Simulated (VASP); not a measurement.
# SrCuGe (P-6m2) in VASP: single point with PBEsol

Aim: the single point of SrCuGe with PBEsol.

Everything below comes from runs of VASP 6.6.1. Logs are shortened: lines on timing, memory, paths and dates and some standing lists are left out, and cuts for length are marked.

**1. The cell of the first run**

The structure is hexagonal, space group P-6m2 (No. 187). The conventional cell has a = 4.154 Å, b = 4.154 Å, c = 4.670 Å, α = 90.00°, β = 90.00°, γ = 120.00°. Sr (site symmetry -6m2) has 6 Ge at 3.35 Å and 6 Cu at 3.35 Å and 6 Sr at 4.15 Å within 4.4 Å. Cu (site symmetry -6m2) has 3 Ge at 2.40 Å within 3.2 Å. Within 3.2 Å of Ge (site symmetry -6m2) lie 3 Cu at 2.40 Å.

**2. Single point, PBEsol**

The input, INCAR:

```
SYSTEM = SrCuGe
PREC = Accurate
ENCUT = 520
EDIFF = 1E-7
ISMEAR = 1
SIGMA = 0.1
LREAL = .False.
LASPH = .True.
NELM = 100
ALGO = Normal
ISIF = 2
LWAVE = .False.
LCHARG = .False.
GGA = PS
NBANDS = 24
```

The input, KPOINTS:

```
Automatic mesh
0
Gamma
  9 9 7
  0 0 0
```

The input, POSCAR:

```
SrCuGe
1.0
    4.1540630000      0.0000000000      0.0000000000
   -2.0770320000      3.5975240000      0.0000000000
    0.0000000000      0.0000000000      4.6702280000
Sr Cu Ge
1 1 1
Direct
    0.6666666667      0.3333333333      0.0000000000
    0.0000000000      0.0000000000      0.5000000000
    0.3333333333      0.6666666667      0.5000000000
```

Potentials or basis: VASP PAW PBE potentials, release 64 (Sr_sv, Cu, Ge_d).

The run is started by

```
$ cat potpaw_PBE.64/Sr_sv/POTCAR potpaw_PBE.64/Cu/POTCAR potpaw_PBE.64/Ge_d/POTCAR > POTCAR
$ mpirun -np 1 vasp_std > vasp.out
```

OUTCAR:

```text
SYSTEM = SrCuGe
   PREC = Accurate
   ENCUT = 520
   EDIFF = 1E-7
   ISMEAR = 1
   LREAL = .False.
   LASPH = .True.
   NELM = 100
   ISIF = 2
   GGA = PS

 ion  position               nearest neighbor table
   1  0.667  0.333  0.000-   3 3.35   3 3.35   2 3.35   2 3.35   3 3.35   3 3.35   2 3.35   2 3.35
                             2 3.35   2 3.35   3 3.35   3 3.35
   2  0.000  0.000  0.500-   3 2.40   3 2.40   3 2.40   1 3.35   1 3.35   1 3.35   1 3.35   1 3.35
                             1 3.35
   3  0.333  0.667  0.500-   2 2.40   2 2.40   2 2.40   1 3.35   1 3.35   1 3.35   1 3.35   1 3.35
                             1 3.35

  LATTYP: Found a hexagonal cell.
 ALAT       =     4.1540630000
 C/A-ratio  =     1.1242554578

  Lattice vectors:

 A1 = (   4.1540630000,   0.0000000000,   0.0000000000)
 A2 = (  -2.0770320000,   3.5975240000,   0.0000000000)
 A3 = (   0.0000000000,   0.0000000000,   4.6702280000)

Analysis of symmetry for initial positions (statically):
=====================================================================
 Subroutine PRICEL returns:
 Original cell was already a primitive cell.

 Routine SETGRP: Setting up the symmetry group for a
 hexagonal supercell.

 Subroutine GETGRP returns: Found 12 space group operations
 (whereof 12 operations were pure point group operations)
 out of a pool of 24 trial point group operations.

The static configuration has the point symmetry D_3h.

Analysis of symmetry for dynamics (positions and initial velocities):
=====================================================================
 Subroutine PRICEL returns:
 Original cell was already a primitive cell.

 Routine SETGRP: Setting up the symmetry group for a
 hexagonal supercell.

 Subroutine GETGRP returns: Found 12 space group operations
 (whereof 12 operations were pure point group operations)
 out of a pool of 24 trial point group operations.

The dynamic configuration has the point symmetry D_3h.

 Subroutine INISYM returns: Found 12 space group operations
 (whereof 12 operations are pure point group operations),
 and found     1 'primitive' translations

----------------------------------------------------------------------------------------

                                     Primitive cell

  volume of cell :      69.7935

  direct lattice vectors                    reciprocal lattice vectors
     4.154063000  0.000000000  0.000000000     0.240728174  0.138984513  0.000000000
    -2.077032000  3.597524000  0.000000000     0.000000000  0.277968959  0.000000000
     0.000000000  0.000000000  4.670228000     0.000000000  0.000000000  0.214122308

  length of vectors
     4.154063000  4.154063175  4.670228000     0.277968970  0.277968959  0.214122308

  position of ions in fractional coordinates (direct lattice)
     0.666666667  0.333333333  0.000000000
     0.000000000  0.000000000  0.500000000
     0.333333333  0.666666667  0.500000000

  ion indices of the primitive-cell ions
   primitive index   ion index
                 1           1
                 2           2
                 3           3

----------------------------------------------------------------------------------------

 KPOINTS: Automatic mesh

Automatic generation of k-mesh.
 Grid dimensions read from file:
 generate k-points for:    9    9    7

 Generating k-lattice:

  Cartesian coordinates                     Fractional coordinates (reciprocal lattice)
     0.026747575  0.015442724  0.000000000     0.111111111  0.000000000  0.000000000
     0.000000000  0.030885440  0.000000000     0.000000000  0.111111111  0.000000000
     0.000000000  0.000000000  0.030588901     0.000000000  0.000000000  0.142857143

  Length of vectors
     0.030885441  0.030885440  0.030588901

  Shift w.r.t. Gamma in fractional coordinates (k-lattice)
     0.000000000  0.000000000  0.000000000

 Subroutine IBZKPT returns following result:
 ===========================================

 Found     48 irreducible k-points:

 Following reciprocal coordinates:
            Coordinates               Weight
  0.000000  0.000000  0.000000      1.000000
  0.111111  0.000000  0.000000      6.000000
  0.222222  0.000000  0.000000      6.000000
  0.333333  0.000000  0.000000      6.000000
  0.444444  0.000000  0.000000      6.000000
  0.111111  0.111111  0.000000      6.000000
[... 16 lines left out ...]
  0.333333  0.222222  0.142857     24.000000
  0.333333  0.333333  0.142857      4.000000
 [... further k-points ...]
   k-points           NKPTS =     48   k-points in BZ     NKDIM =     48   number of bands    NBANDS=     24
   number of dos      NEDOS =    301   number of ions     NIONS =      3
   total plane-waves  NPLWV =  36864
   dimension x,y,z NGX =    32 NGY =   32 NGZ =   36
   dimension x,y,z NGXF=    64 NGYF=   64 NGZF=   72
   ions per type =               1   1   1
   NGX,Y,Z   is equivalent  to a cutoff of  12.81, 12.81, 12.81 a.u.
   NGXF,Y,Z  is equivalent  to a cutoff of  25.61, 25.61, 25.63 a.u.
 SYSTEM =  SrCuGe
   PREC   = accura    normal or accurate (medium, high low for compatibility)
   ISTART =      0    job   : 0-new  1-cont  2-samecut
   ICHARG =      2    charge: 1-file 2-atom 10-const
   ISPIN  =      1    spin polarized calculation?
   LNONCOLLINEAR =      F non collinear calculations
   LSORBIT =      F    spin-orbit coupling
   LASPH  =      T    aspherical Exc in radial PAW
   ENCUT  =  520.0 eV  38.22 Ry    6.18 a.u.   7.72  7.72  8.68*2*pi/ulx,y,z
   NELM   =    100;   NELMIN=  2; NELMDL= -5     # of ELM steps
   EDIFF  = 0.1E-06   stopping-criterion for ELM
   LREAL  =      F    real-space projection
   EDIFFG = 0.1E-05   stopping-criterion for IOM
   NSW    =      0    number of steps for IOM
   IBRION =     -1    ionic relax: 0-MD 1-quasi-New 2-CG
   NFREE  =      0    steps in history (QN), initial steepest desc. (CG)
   ISIF   =      2    stress and relaxation
   ISYM   =      2    0-nonsym 1-usesym 2-fastsym
   POTIM  = 0.5000    time-step for ionic-motion
   TEBEG  =    0.0;   TEEND  =   0.0 temperature during run
   PSTRESS=    0.0 pullay stress
   NELECT =      35.0000    total number of electrons
   NUPDOWN=      -1.0000    fix difference up-down
   EMIN   =  10.00;   EMAX   =-10.00  energy-range for DOS
   EFERMI =   0.00;   METHOD = LEGACY
   ISMEAR =     1;   SIGMA  =   0.10  broadening in eV -4-tet -1-fermi 0-gaus
   EFERMI_NEDOS =   21; number of points for ismear=-14 and -15
   IALGO  =     38    algorithm
   IMIX   =      4    mixing-type and parameters
     AMIX     =   0.40;   BMIX     =  1.00
     AMIX_MAG =   1.60;   BMIX_MAG =  1.00
  volume/ion in A,a.u.               =      23.26       157.00
  Fermi-wavevector in a.u.,A,eV,Ry     =   1.300646  2.457865 23.016716  1.691681
  Thomas-Fermi vector in A             =   2.431832
   LORBIT       =      0    0 simple, 1 ext, 2 COOP (PROOUT), +10 PAW based schemes
   GGA     = PS    functional components
   LHFCALC =     F    Hartree Fock is set to
   AEXX    =    0.0000 exact exchange contribution
   IVDW    =     0    specifies the selected vdW correction
   LEPSILON=     F    determine dielectric tensor
   LRPA    =     F    only Hartree local field effects (RPA)
 non-spin polarized calculation
 Methfessel and Paxton  Order N= 1 SIGMA  =   0.10
  energy-cutoff  :      520.00
  volume of cell :       69.79
 maximum number of plane-waves:      1907
 NGX is ok and might be reduce to    32
   NGX = 15   NGY = 15   NGZ = 17

 number of electron      35.0000003 magnetization

 Free energy of the ion-electron system (eV)
  ---------------------------------------------------
  ext. energy  EPLUGINS =         0.00000000
  ---------------------------------------------------
  free energy    TOTEN  =       -12.30818915 eV

  energy without entropy =      -12.30672349  energy(sigma->0) =      -12.30770060

 E-fermi :   3.7517     XC(G=0): -10.0441

 val. band max:        3.7257499161   @ k =   0.2222   0.1111   0.1429
 cond. band min:       3.7590283131   @ k =   0.2222   0.2222   0.0000
 fundamental gap:      0.0332783970
 Fermi energy:         3.7516823215

 k-point     1 :       0.0000    0.0000    0.0000
  band No.  band energies     occupation
      1     -31.1520      2.00000
      2     -19.7477      2.00000
      3     -19.7474      2.00000
      4     -19.7474      2.00000
      5     -19.7374      2.00000
      6     -19.7374      2.00000
[... 16 lines left out ...]
     23       9.0063      0.00000
     24       9.0063      0.00000

 k-point     2 :       0.1111    0.0000    0.0000
  band No.  band energies     occupation
      1     -31.1502      2.00000
      2     -19.7480      2.00000
      3     -19.7471      2.00000
      4     -19.7471      2.00000
      5     -19.7377      2.00000
      6     -19.7375      2.00000
[... 16 lines left out ...]
     23       8.8491      0.00000
     24       9.0176      0.00000

 k-point     3 :       0.2222    0.0000    0.0000
  band No.  band energies     occupation
      1     -31.1456      2.00000
      2     -19.7487      2.00000
      3     -19.7462      2.00000
      4     -19.7462      2.00000
      5     -19.7384      2.00000
      6     -19.7377      2.00000
[... 16 lines left out ...]
     23       8.8074      0.00000
     24       8.8402      0.00000
[... 514 lines left out ...]
 k-point    23 :       0.3333    0.2222    0.1429
  band No.  band energies     occupation
      1     -31.1351      2.00000
      2     -19.7486      2.00000
      3     -19.7460      2.00000
      4     -19.7442      2.00000
      5     -19.7395      2.00000
      6     -19.7385      2.00000
[... 16 lines left out ...]
     23       9.8925      0.00000
     24      10.8800      0.00000

 k-point    24 :       0.3333    0.3333    0.1429
  band No.  band energies     occupation
      1     -31.1342      2.00000
      2     -19.7475      2.00000
      3     -19.7468      2.00000
      4     -19.7442      2.00000
      5     -19.7395      2.00000
      6     -19.7386      2.00000
[... 16 lines left out ...]
     23      10.5666      0.00000
     24      10.7833      0.00000

 [... further k-points ...]

------------------------ aborting loop because EDIFF is reached ----------------------------------------

  FORCE on cell =-STRESS in cart. coord.  units (eV):
  Direction    XX          YY          ZZ          XY          YZ          ZX
  --------------------------------------------------------------------------------------
  -------------------------------------------------------------------------------------
  Total       -0.2081035     -0.2081034     -0.8538570      0.0000000     -0.0000000      0.0000000
  in kB       -4.7772175     -4.7772173    -19.6011200      0.0000007     -0.0000000      0.0000000
  external PRESSURE =      -9.7185183 kB  Pullay stress =       0.0000000 kB

 VOLUME and BASIS-vectors are now :
 -----------------------------------------------------------------------------
  energy-cutoff  :      520.00
  volume of cell :       69.79
      direct lattice vectors                 reciprocal lattice vectors
     4.154063000  0.000000000  0.000000000     0.240728174  0.138984513  0.000000000
    -2.077032000  3.597524000  0.000000000     0.000000000  0.277968959  0.000000000
     0.000000000  0.000000000  4.670228000     0.000000000  0.000000000  0.214122308

 POSITION                                       TOTAL-FORCE (eV/Angst)
 -----------------------------------------------------------------------------------
      2.07703      1.19917      0.00000         0.000000     -0.000000      0.000000
      0.00000      0.00000      2.33511        -0.000000      0.000000      0.000000
     -0.00000      2.39835      2.33511         0.000000     -0.000000      0.000000
 -----------------------------------------------------------------------------------
    total drift:                                0.000004     -0.000001     -0.000000

  FREE ENERGIE OF THE ION-ELECTRON SYSTEM (eV)
  ---------------------------------------------------
  free  energy   TOTEN  =       -12.3081891548 eV

  energy  without entropy=      -12.3067234911  energy(sigma->0) =      -12.30770060
```

It took 84 s on 1 thread of Intel Xeon (Emerald Rapids), shared host; peak memory 0.25 GiB.

What came out:

- Free energy: -12.3082 eV
- Pressure: -1.0 GPa
- Band gap on the k mesh: zero (an odd number of electrons rules out a gap without spin polarisation)

Stress tensor (GPa, compression positive):
```
-0.48  0.00  0.00
 0.00 -0.48  0.00
 0.00  0.00 -1.96
```

Caveat: the PAW data sets were made with another functional, which shifts forces and pressure a little.

The gap in the log of VASP goes by the Fermi energy; the results here count the filled bands.